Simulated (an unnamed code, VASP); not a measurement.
**Cross-check of Rb2Te between VASP and the unnamed code**

Wanted: the spread between two codes on one cell, functional and k mesh. The cell is taken from a series of VASP runs on this material, whose earlier steps may have relaxed, scaled or displaced it; both programs get it as it stands.

Method: plane waves, with VASP 6.6.1 beside it; single point at LDA, band structure at LDA, spin-orbit coupling and band structure at LDA, in the unnamed code.

## 1. The structure

It takes space group Fm-3m (No. 225, cubic). Conventional cell: a = 8.562 Å, b = 8.562 Å, c = 8.562 Å, α = 90.00°, β = 90.00°, γ = 90.00°. Nearest to Rb lie 4 Te at 3.71 Å. Nearest to Te lie 8 Rb at 3.71 Å. Farther neighbours and most contacts between anions are not listed.

## 2. The unnamed code: single point, LDA

The unnamed code runs on its default PAW (the set named soft_2) files.

With cell and atoms fixed, the geometry can't cause a difference; cores, projectors, grids and the points listed under the comparison can.

The input, input.yaml:

```yaml
crystal:
  lattice:
    - [0.0, 4.281104, 4.281104]
    - [4.281104, 0.0, 4.281104]
    - [4.281104, 4.281104, 0.0]
  atoms:
    - { symbol: Rb, position: [0.25, 0.25, 0.25] }
    - { symbol: Rb, position: [0.75, 0.75, 0.75] }
    - { symbol: Te, position: [0.0, 0.0, 0.0] }
hamiltonian:
  xc: lda
  pseudopotentials: { kind: paw }
kpoints:
  mp_grid: { grid: [6, 6, 6] }
scf:
  occupations: { method: gaussian, width: 0.02 }
  n_extra_bands: 4
output:
  forces: true
  stress: true
  eigenvalues: true
```

Launch:

```console
dft run input.yaml --threads 2 --pin off --max-ram 4608MiB --backend cpu --events-out ev --progress --plain --runs-dir out
```

Numbers of over 12 decimals in the logs are rounded to 6 here.

Output:

```text
scf.n_extra_bands = 4 over 17 filled bands (N_el = 34.0): the run solves 21 bands
Engine: dft, aarch64-unknown-linux-gnu
Pseudopotentials: kind: paw
Pseudopotential: Rb, paw, valence charge 9, recommended cutoff 420 eV (normal), Rb.paw
Pseudopotential: Te, paw, valence charge 16, recommended cutoff 420 eV (normal), Te.paw
Functional definition: SPW92
  exchange = slater_x
  correlation = pw_c
Crystal: 3 atoms, lattice volume = 156.927 Å³
Basis set: ecut = 420 eV, 3119 PW (Γ)
Bands: 21, of which v1, the nominal top of the filled ones, is band 17 counted from 1 (16 counted from 0)
Symmetry: 48 space group operations
Space group: Fm-3m (ITA 225), of the structure as read, at distance tolerance 5.4e-5 Å
k-points: 16 of 216
Non-local potential: Rb, projectors of the file, l = 0: 3, l = 1: 2, l = 2: 2
Non-local potential: Te, projectors of the file, l = 0: 2, l = 1: 2, l = 2: 2, l = 3: 2
PAW form: soft (Blöchl's): semilocal exchange-correlation on the pseudo side does not see the compensation charge
PAW frozen core: Rb, regenerated for the run's functional, and the local potential with it (the file was generated under x = pbe(κ = 0.804, μ = 0.219515), c = pbe(β = 0.066725))
PAW frozen core: Te, regenerated for the run's functional, and the local potential with it (the file was generated under x = pbe(κ = 0.804, μ = 0.219515), c = pbe(β = 0.066725))
PAW one-centre angular grid: Rb, 110 points (default); XC on 64 Gauss nodes
PAW one-centre angular grid: Te, 590 points (default); XC on 64 Gauss nodes
Initial density: superposition of atomic densities (neutral atoms: chi_scale 0, normalization atom), corrected by the library's trained network
Initial wavefunctions: pseudopotential atomic-orbital guess
Functional: x = slater, c = lda
SCF iter   1: F=—  HF=-13171.700896 eV  |F-HF|=—  |Δ(HF+E_count)|=         —  Δρ=3.67e-3  dr2=1.24e-2  ethr=1.77e-3  ⟨swp⟩=9.2  Hψ=1824  notcnv=0
preconditioner: auto → Resta (q_TF=auto, 2.114 Å⁻¹)  ε∞=2.3  [insulator: Δε(μ)=1.619 eV  Ē_g=11.419 eV  σ=0.020 eV  W_gap=1.00  n_scr=26 (ndim 8)  ℏωp=13.3 eV  f_vac=0.189  D(μ)=0.00/eV (n_scr^D=0)  ε∞_Penn≈2.3]
SCF iter   2: F=—  HF=-13171.698850 eV  |F-HF|=—  |Δ(HF+E_count)|=   2.05e-3  Δρ=1.89e-3  dr2=3.11e-3  ethr=3.65e-5  ⟨swp⟩=3.4  Hψ=772  notcnv=0
SCF iter   3: F=—  HF=-13171.698577 eV  |F-HF|=—  |Δ(HF+E_count)|=   2.73e-4  Δρ=3.25e-4  dr2=3.10e-4  ethr=9.15e-6  ⟨swp⟩=1.0  Hψ=336  notcnv=0
SCF iter   4: F=—  HF=-13171.698549 eV  |F-HF|=—  |Δ(HF+E_count)|=   2.76e-5  Δρ=7.18e-5  dr2=1.43e-5  ethr=9.11e-7  ⟨swp⟩=2.1  Hψ=412  notcnv=0
SCF iter   5: F=—  HF=-13171.698608 eV  |F-HF|=—  |Δ(HF+E_count)|=   5.89e-5  Δρ=1.55e-5  dr2=8.38e-7  ethr=4.21e-8  ⟨swp⟩=2.9  Hψ=528  notcnv=0
SCF iter   6: F=-13171.698609 eV  HF=-13171.698609 eV  |F-HF|=2.81e-9  |Δ(HF+E_count)|=   9.26e-7  Δρ=5.47e-6  dr2=5.89e-8  ethr=2.94e-10  ⟨swp⟩=8.3  Hψ=1898  notcnv=0
SCF 1 converged in 6 iterations: F = -13171.698609 eV  dr2 = 5.89e-8
  greatest PAW one-centre occupation: 0.999 electrons in one spin orbital (limit 2), on the Te atom at site 2 (counted from 0), in its partial waves of l = 2
SCF converged after 6 iterations
Free energy (F): -13171.698609 eV
Harris-Foulkes:  -13171.698609 eV  (|F-HF|=2.81e-9)
Internal energy: -13171.698609 eV  (E = F + TS)
E sigma→0 (E₀):  -13171.698609 eV
Fermi energy:    3.317547 eV
--- Per-component energies (eV) ---
  E_band       = -507.620711
  E_kinetic    = 567.187644
  E_local      = -3120.817287  (includes V_loc(G=0)·N_el)
  E_nonlocal   = 50.555204
  E_hartree    = 1418.155577
  E_xc         = -381.676647
  E_vxc        = -377.289353  (∫ρ·V_xc dr)
  E_paw        = -9557.929469  (= ΣΔE_a)
  E_vpaw       = -463.581511  (= ΣTr[D̂ρ^β])
  E_aug_tail   = -0.000225  (compensation charges beyond the density's cutoff)
  E_ewald      = -2148.394585
  E_core_change = 1.221180  (= ΣΔE_core)
  E_smearing   = -0.000000  (= −TS)
  E_closure    = 0.000000  (closes the sum)
  Σ components = -13171.698609   (vs F -13171.698609, Δ=0.00e0)
--- Forces (eV/Å), atoms counted from 1 ---
  atom   1  Rb     0.00000000     0.00000000     0.00000000
  atom   2  Rb     0.00000000    -0.00000000    -0.00000000
  atom   3  Te    -0.00000000     0.00000000     0.00000000
  max |Σ_I F_I| component: 1.85e-17 eV/Å
--- Stress (GPa, compression-positive) ---
       -1.257310      -0.000000      -0.000000
        0.000000      -1.257310       0.000000
       -0.000000       0.000000      -1.257310
  P = ⅓ Tr σ = -1.2573 GPa (-12.573 kbar)
--- Band table (eV; the first three rows and the last of 16) ---
  k-point 0: bands = [... 13 lower, -6.1518, 2.2894, 2.2894, 2.2894, 4.1414, 6.7444, 6.7444, 8.6936]
  k-point 1: bands = [... 13 lower, -6.0981, 2.1078, 2.3203, 2.3203, 4.6525, 6.7837, 6.7837, 8.0931]
  k-point 2: bands = [... 13 lower, -5.9999, 1.9201, 2.3831, 2.3831, 5.5330, 6.9264, 6.9264, 7.1042]
  k-point 15: bands = [... 13 lower, -5.9120, 1.8802, 2.2751, 2.4858, 5.4579, 6.5567, 7.2558, 7.9116]
```

It took 2.6 s on 2 threads of Arm Neoverse N1, shared host; peak memory 0.38 GiB.

The run ends at a pressure of -1.26 GPa.

## 3. VASP: single point, LDA

The same cell, functional (in two slightly different forms), mesh and smearing now go to VASP, with its own data sets and cutoff.

Lines of VASP's logs that name or quote its potential files are left out.

The input, INCAR:

```
SYSTEM = Rb2Te
PREC = Accurate
ENCUT = 400
EDIFF = 1E-08
NELM = 100
ISMEAR = 0
SIGMA = 0.02
LREAL = .FALSE.
ALGO = Normal
GGA = CA
NBANDS = 18
LORBIT = 11
LWAVE = .FALSE.
LCHARG = .FALSE.
KPAR = 4
```

The input, POSCAR:

```
Rb2Te
1.0
    0.0000000000      4.2811040000      4.2811040000
    4.2811040000      0.0000000000      4.2811040000
    4.2811040000      4.2811040000      0.0000000000
Rb Te
2 1
Direct
    0.2500000000      0.2500000000      0.2500000000
    0.7500000000      0.7500000000      0.7500000000
    0.0000000000      0.0000000000      0.0000000000
```

The input, KPOINTS:

```
Automatic mesh
0
Gamma
6 6 6
0 0 0
```

The input, KPOINTS_OPT:

```
points round the band edges
26
Reciprocal
  0.5000000000   0.5000000000   0.0000000000 1
  0.0000000000   0.0000000000   0.0000000000 1
  0.5000000000   0.4945491291  -0.0054508709 1
  0.5000000000   0.5054508709   0.0054508709 1
  0.4945491291   0.5000000000  -0.0054508709 1
  0.5054508709   0.5000000000   0.0054508709 1
  0.4945491291   0.4945491291   0.0000000000 1
  0.5054508709   0.5054508709   0.0000000000 1
  0.5000000000   0.4795592341  -0.0204407659 1
  0.5000000000   0.5204407659   0.0204407659 1
  0.4795592341   0.5000000000  -0.0204407659 1
  0.5204407659   0.5000000000   0.0204407659 1
  0.4795592341   0.4795592341   0.0000000000 1
  0.5204407659   0.5204407659   0.0000000000 1
 -0.0000000000  -0.0054508709  -0.0054508709 1
  0.0000000000   0.0054508709   0.0054508709 1
 -0.0054508709   0.0000000000  -0.0054508709 1
  0.0054508709   0.0000000000   0.0054508709 1
 -0.0054508709  -0.0054508709   0.0000000000 1
  0.0054508709   0.0054508709   0.0000000000 1
 -0.0000000000  -0.0204407659  -0.0204407659 1
  0.0000000000   0.0204407659   0.0204407659 1
 -0.0204407659   0.0000000000  -0.0204407659 1
  0.0204407659   0.0000000000   0.0204407659 1
 -0.0204407659  -0.0204407659   0.0000000000 1
  0.0204407659   0.0204407659   0.0000000000 1
```

Potentials, in the order of the species: Rb_sv and Te (LDA family, release 64).

Launch:

```console
mpirun -np 4 vasp_std
```

Output:

```text
[banner, memory and clock lines left out]
running    4 mpi-ranks, on    1 nodes
 distrk:  each k-point on    1 cores,    4 groups
 distr:  one band on    1 cores,    1 groups

 POSCAR found type information on POSCAR RbTe
 POSCAR found :  2 types and       3 ions
 LDA part: xc-table for (Slater(with rela. corr.)+CA(PZ))
 , standard interpolation
 POSCAR, INCAR and KPOINTS ok, starting setup
 FFT: planning ... GRIDC
 FFT: planning ... GRID_SOFT
 FFT: planning ... GRID
 WAVECAR not read
 entering main loop
       N       E                     dE             d eps       ncg     rms          rms(c)
DAV:   1     0.124916665357E+03    0.12492E+03   -0.83788E+03   576   0.855E+02
DAV:   2     0.267564341720E+01   -0.12224E+03   -0.11950E+03   650   0.195E+02
DAV:   3    -0.947239631691E+01   -0.12148E+02   -0.12117E+02   932   0.577E+01
DAV:   4    -0.975295250857E+01   -0.28056E+00   -0.28042E+00   820   0.878E+00
DAV:   5    -0.976410300034E+01   -0.11150E-01   -0.11150E-01   874   0.124E+00    0.384E+00
DAV:   6    -0.903994431094E+01    0.72416E+00   -0.14542E+00   652   0.397E+00    0.280E+00
DAV:   7    -0.891342329865E+01    0.12652E+00   -0.10127E+00   658   0.288E+00    0.157E+00
DAV:   8    -0.892103384786E+01   -0.76105E-02   -0.19993E-01   624   0.143E+00    0.288E-01
DAV:   9    -0.891404223980E+01    0.69916E-02   -0.45305E-02   642   0.586E-01    0.240E-01
DAV:  10    -0.891485455026E+01   -0.81231E-03   -0.41956E-03   768   0.193E-01    0.850E-02
DAV:  11    -0.891559848795E+01   -0.74394E-03   -0.95984E-04   608   0.148E-01    0.367E-02
DAV:  12    -0.891560253168E+01   -0.40437E-05   -0.11907E-04   798   0.518E-02    0.161E-02
DAV:  13    -0.891562991972E+01   -0.27388E-04   -0.44504E-05   620   0.292E-02    0.118E-02
DAV:  14    -0.891562808634E+01    0.18334E-05   -0.91731E-06   814   0.114E-02    0.698E-03
DAV:  15    -0.891562831748E+01   -0.23115E-06   -0.62250E-07   670   0.380E-03    0.182E-03
DAV:  16    -0.891562829977E+01    0.17716E-07   -0.13535E-07   770   0.127E-03    0.746E-04
DAV:  17    -0.891562830086E+01   -0.10878E-08   -0.97269E-09   554   0.420E-04
   1 F= -.89156283E+01 E0= -.89156283E+01  d E =-.171873E-28
 Start KPOINTS_OPT (optional k-point list driver)
k-point batch [1-16\26]
       N       E                     dE             ncg
DAV:   1    -0.210466623446E+04   -0.90654E+04      576
DAV:   2    -0.392045500349E+04   -0.18158E+04      630
DAV:   3    -0.410347969942E+04   -0.18302E+03      934
DAV:   4    -0.411214406570E+04   -0.86644E+01      896
DAV:   5    -0.411232920867E+04   -0.18514E+00      916
DAV:   6    -0.411233395544E+04   -0.47468E-02      876
DAV:   7    -0.411233400355E+04   -0.48105E-04      938
DAV:   8    -0.411233400447E+04   -0.92109E-06      944
DAV:   9    -0.411233400448E+04   -0.13208E-07      750
DAV:  10    -0.411233400448E+04   -0.10095E-08      752
k-point batch [17-26\26]
       N       E                     dE             ncg
DAV:   1     0.755118207404E+03   -0.17035E+04      360
DAV:   2    -0.405075668395E+03   -0.11602E+04      394
DAV:   3    -0.513973866077E+03   -0.10890E+03      540
DAV:   4    -0.523407486393E+03   -0.94336E+01      502
DAV:   5    -0.523536268379E+03   -0.12878E+00      568
DAV:   6    -0.523537334699E+03   -0.10663E-02      562
DAV:   7    -0.523537356105E+03   -0.21407E-04      600
DAV:   8    -0.523537356626E+03   -0.52096E-06      584
DAV:   9    -0.523537356647E+03   -0.20981E-07      576
DAV:  10    -0.523537356647E+03   -0.93905E-10      448
```

Hardware: 4 MPI ranks of Intel Xeon 6975P-C (Granite Rapids), shared host.

OUTCAR, selected parts (step 3):

```text
ion  position               nearest neighbor table
   1  0.250  0.250  0.250-   3 3.71   3 3.71   3 3.71   3 3.71   2 4.28   2 4.28   2 4.28   2 4.28
                             2 4.28   2 4.28
   2  0.750  0.750  0.750-   3 3.71   3 3.71   3 3.71   3 3.71   1 4.28   1 4.28   1 4.28   1 4.28
                             1 4.28   1 4.28
   3  0.000  0.000  0.000-   1 3.71   2 3.71   2 3.71   2 3.71   2 3.71   1 3.71   1 3.71   1 3.71

  LATTYP: Found a face centered cubic cell.
 ALAT       =     8.5622080000

 Subroutine GETGRP returns: Found 48 space group operations
 (whereof 48 operations were pure point group operations)

The static configuration has the point symmetry O_h .

 Found     16 irreducible k-points:

   k-points           NKPTS =     16   k-points in BZ     NKDIM =     16   number of bands    NBANDS=     18

   dimension x,y,z NGX =    40 NGY =   40 NGZ =   40
   dimension x,y,z NGXF=    80 NGYF=   80 NGZF=   80

   ENCUT  =  400.0 eV  29.40 Ry    5.42 a.u.   9.87  9.87  9.87*2*pi/ulx,y,z

   NELECT =      24.0000    total number of electrons

 k-points in reciprocal lattice and weights: Automatic mesh
   0.00000000  0.00000000  0.00000000       0.005
   0.16666667  0.00000000  0.00000000       0.037
   0.33333333  0.00000000  0.00000000       0.037
   0.50000000  0.00000000  0.00000000       0.019
   0.16666667  0.16666667  0.00000000       0.028
   0.33333333  0.16666667  0.00000000       0.111
   0.50000000  0.16666667  0.00000000       0.111
  -0.33333333  0.16666667  0.00000000       0.111
  -0.16666667  0.16666667  0.00000000       0.056
[...]
-0.33333333  0.33333333  0.16666667       0.111
  -0.33333333  0.50000000  0.16666667       0.056

 average (electrostatic) potential at core
       1 -37.8778       2 -37.8778       3 -93.0419

 E-fermi :  -0.1633

 k-point     1 :       0.0000    0.0000    0.0000
  band No.  band energies     occupation
    ...
      8     -10.6968      2.00000
      9      -8.9125      2.00000
     10      -0.5215      2.00000
     11      -0.5215      2.00000
     12      -0.5215      2.00000
     13       1.3459      0.00000
     14       3.9223      0.00000
     15       3.9223      0.00000
     16       5.8862      0.00000
     17       5.8862      0.00000
    ...

 k-point     2 :       0.1667    0.0000    0.0000
  band No.  band energies     occupation
    ...
      8     -10.7107      2.00000
      9      -8.8589      2.00000
     10      -0.7020      2.00000
     11      -0.4904      2.00000
     12      -0.4904      2.00000
     13       1.8561      0.00000
     14       3.9626      0.00000
     15       3.9626      0.00000
     16       5.2847      0.00000
     17       5.6463      0.00000
    ...

 k-point     3 :       0.3333    0.0000    0.0000
  band No.  band energies     occupation
    ...
      8     -10.7472      2.00000
      9      -8.7607      2.00000
     10      -0.8890      2.00000
     11      -0.4270      2.00000
     12      -0.4270      2.00000
     13       2.7349      0.00000
     14       4.1077      0.00000
     15       4.1077      0.00000
     16       4.2987      0.00000
     17       5.4117      0.00000
    ...

  Total       -1.2086609     -1.2086609     -1.2086609      0.0000000      0.0000000      0.0000000
  in kB      -12.3400729    -12.3400729    -12.3400729      0.0000000      0.0000000      0.0000000
  external PRESSURE =     -12.3400729 kB  Pullay stress =       0.0000000 kB

  energy-cutoff  :      400.00
  volume of cell :      156.93
      direct lattice vectors                 reciprocal lattice vectors
     0.000000000  4.281104000  4.281104000    -0.116792304  0.116792304  0.116792304
     4.281104000  0.000000000  4.281104000     0.116792304 -0.116792304  0.116792304
     4.281104000  4.281104000  0.000000000     0.116792304  0.116792304 -0.116792304

 POSITION                                       TOTAL-FORCE (eV/Angst)
 -----------------------------------------------------------------------------------
      2.14055      2.14055      2.14055         0.000000     -0.000000      0.000000
      6.42166      6.42166      6.42166        -0.000000      0.000000     -0.000000
      0.00000      0.00000      0.00000        -0.000000      0.000000     -0.000000
 -----------------------------------------------------------------------------------
    total drift:                                0.000000     -0.000000      0.000000

  FREE ENERGIE OF THE ION-ELECTRON SYSTEM (eV)
  ---------------------------------------------------
  free  energy   TOTEN  =        -8.9156283009 eV

  energy  without entropy=       -8.9156283009  energy(sigma->0) =       -8.91562830

 total charge
# of ion       s       p       d       tot
------------------------------------------
    1        1.947   5.328   0.026   7.301
    2        1.947   5.328   0.026   7.301
    3        1.348   2.075   0.001   3.424
--------------------------------------------------
tot          5.242  12.730   0.054  18.026

[... 3 further parts left out ...]
```

The run ends at a pressure of -1.23 GPa.

## 4. Comparison

Known differences besides the potentials themselves: the two LDA forms differ slightly; the data sets hold 34 valence electrons in the unnamed code (default PAW (the set named soft_2) files) and 24 in VASP; the cutoff is 420 eV in the unnamed code and 400 eV in VASP; VASP's log shows a relativistic correction to its local exchange, the unnamed code's none. Total energies have different zeros and are not compared.

Compared:

```
              quantity  unnamed  VASP  difference
        pressure (GPa)   -1.26  -1.23       -0.02
gap on the k mesh (eV)   1.648  1.662      -0.014
```

A gap on the mesh is an upper bound, since the band edges may lie between its points. The unnamed code's pressure holds a Pulay correction of 0.01 GPa; VASP's holds none.

## 5. Other set-ups

Further runs change the set-up of one program: the unnamed code's method, potentials or start, or VASP's data sets, cutoff or form of LDA. The table gives the unnamed code less VASP for each quantity, since a change that brings one quantity closer may part another.

```
                              run  pressure (GPa)  gap on the k mesh (eV)
                         as above          -0.023                  -0.014
The unnamed code's all-electron LAPW method          -0.022                  -0.013
```

The further unnamed-code run took 9.5 s on 2 threads of Arm Neoverse N1, shared host.

[end of part 1 of 2]

[Lines on the potential files, build, host, timing and source positions are cut from VASP's logs without a mark.]

[Logs are printed without paths, hosts, clocks, repeated set-up lines and the standing remarks that a program may print on its own settings, such as how far it seeks lower states.]

[Hosts, paths, dates, database ids (printed as entryN), source tags and the programs' standing remarks are cut or masked in the printed files.]
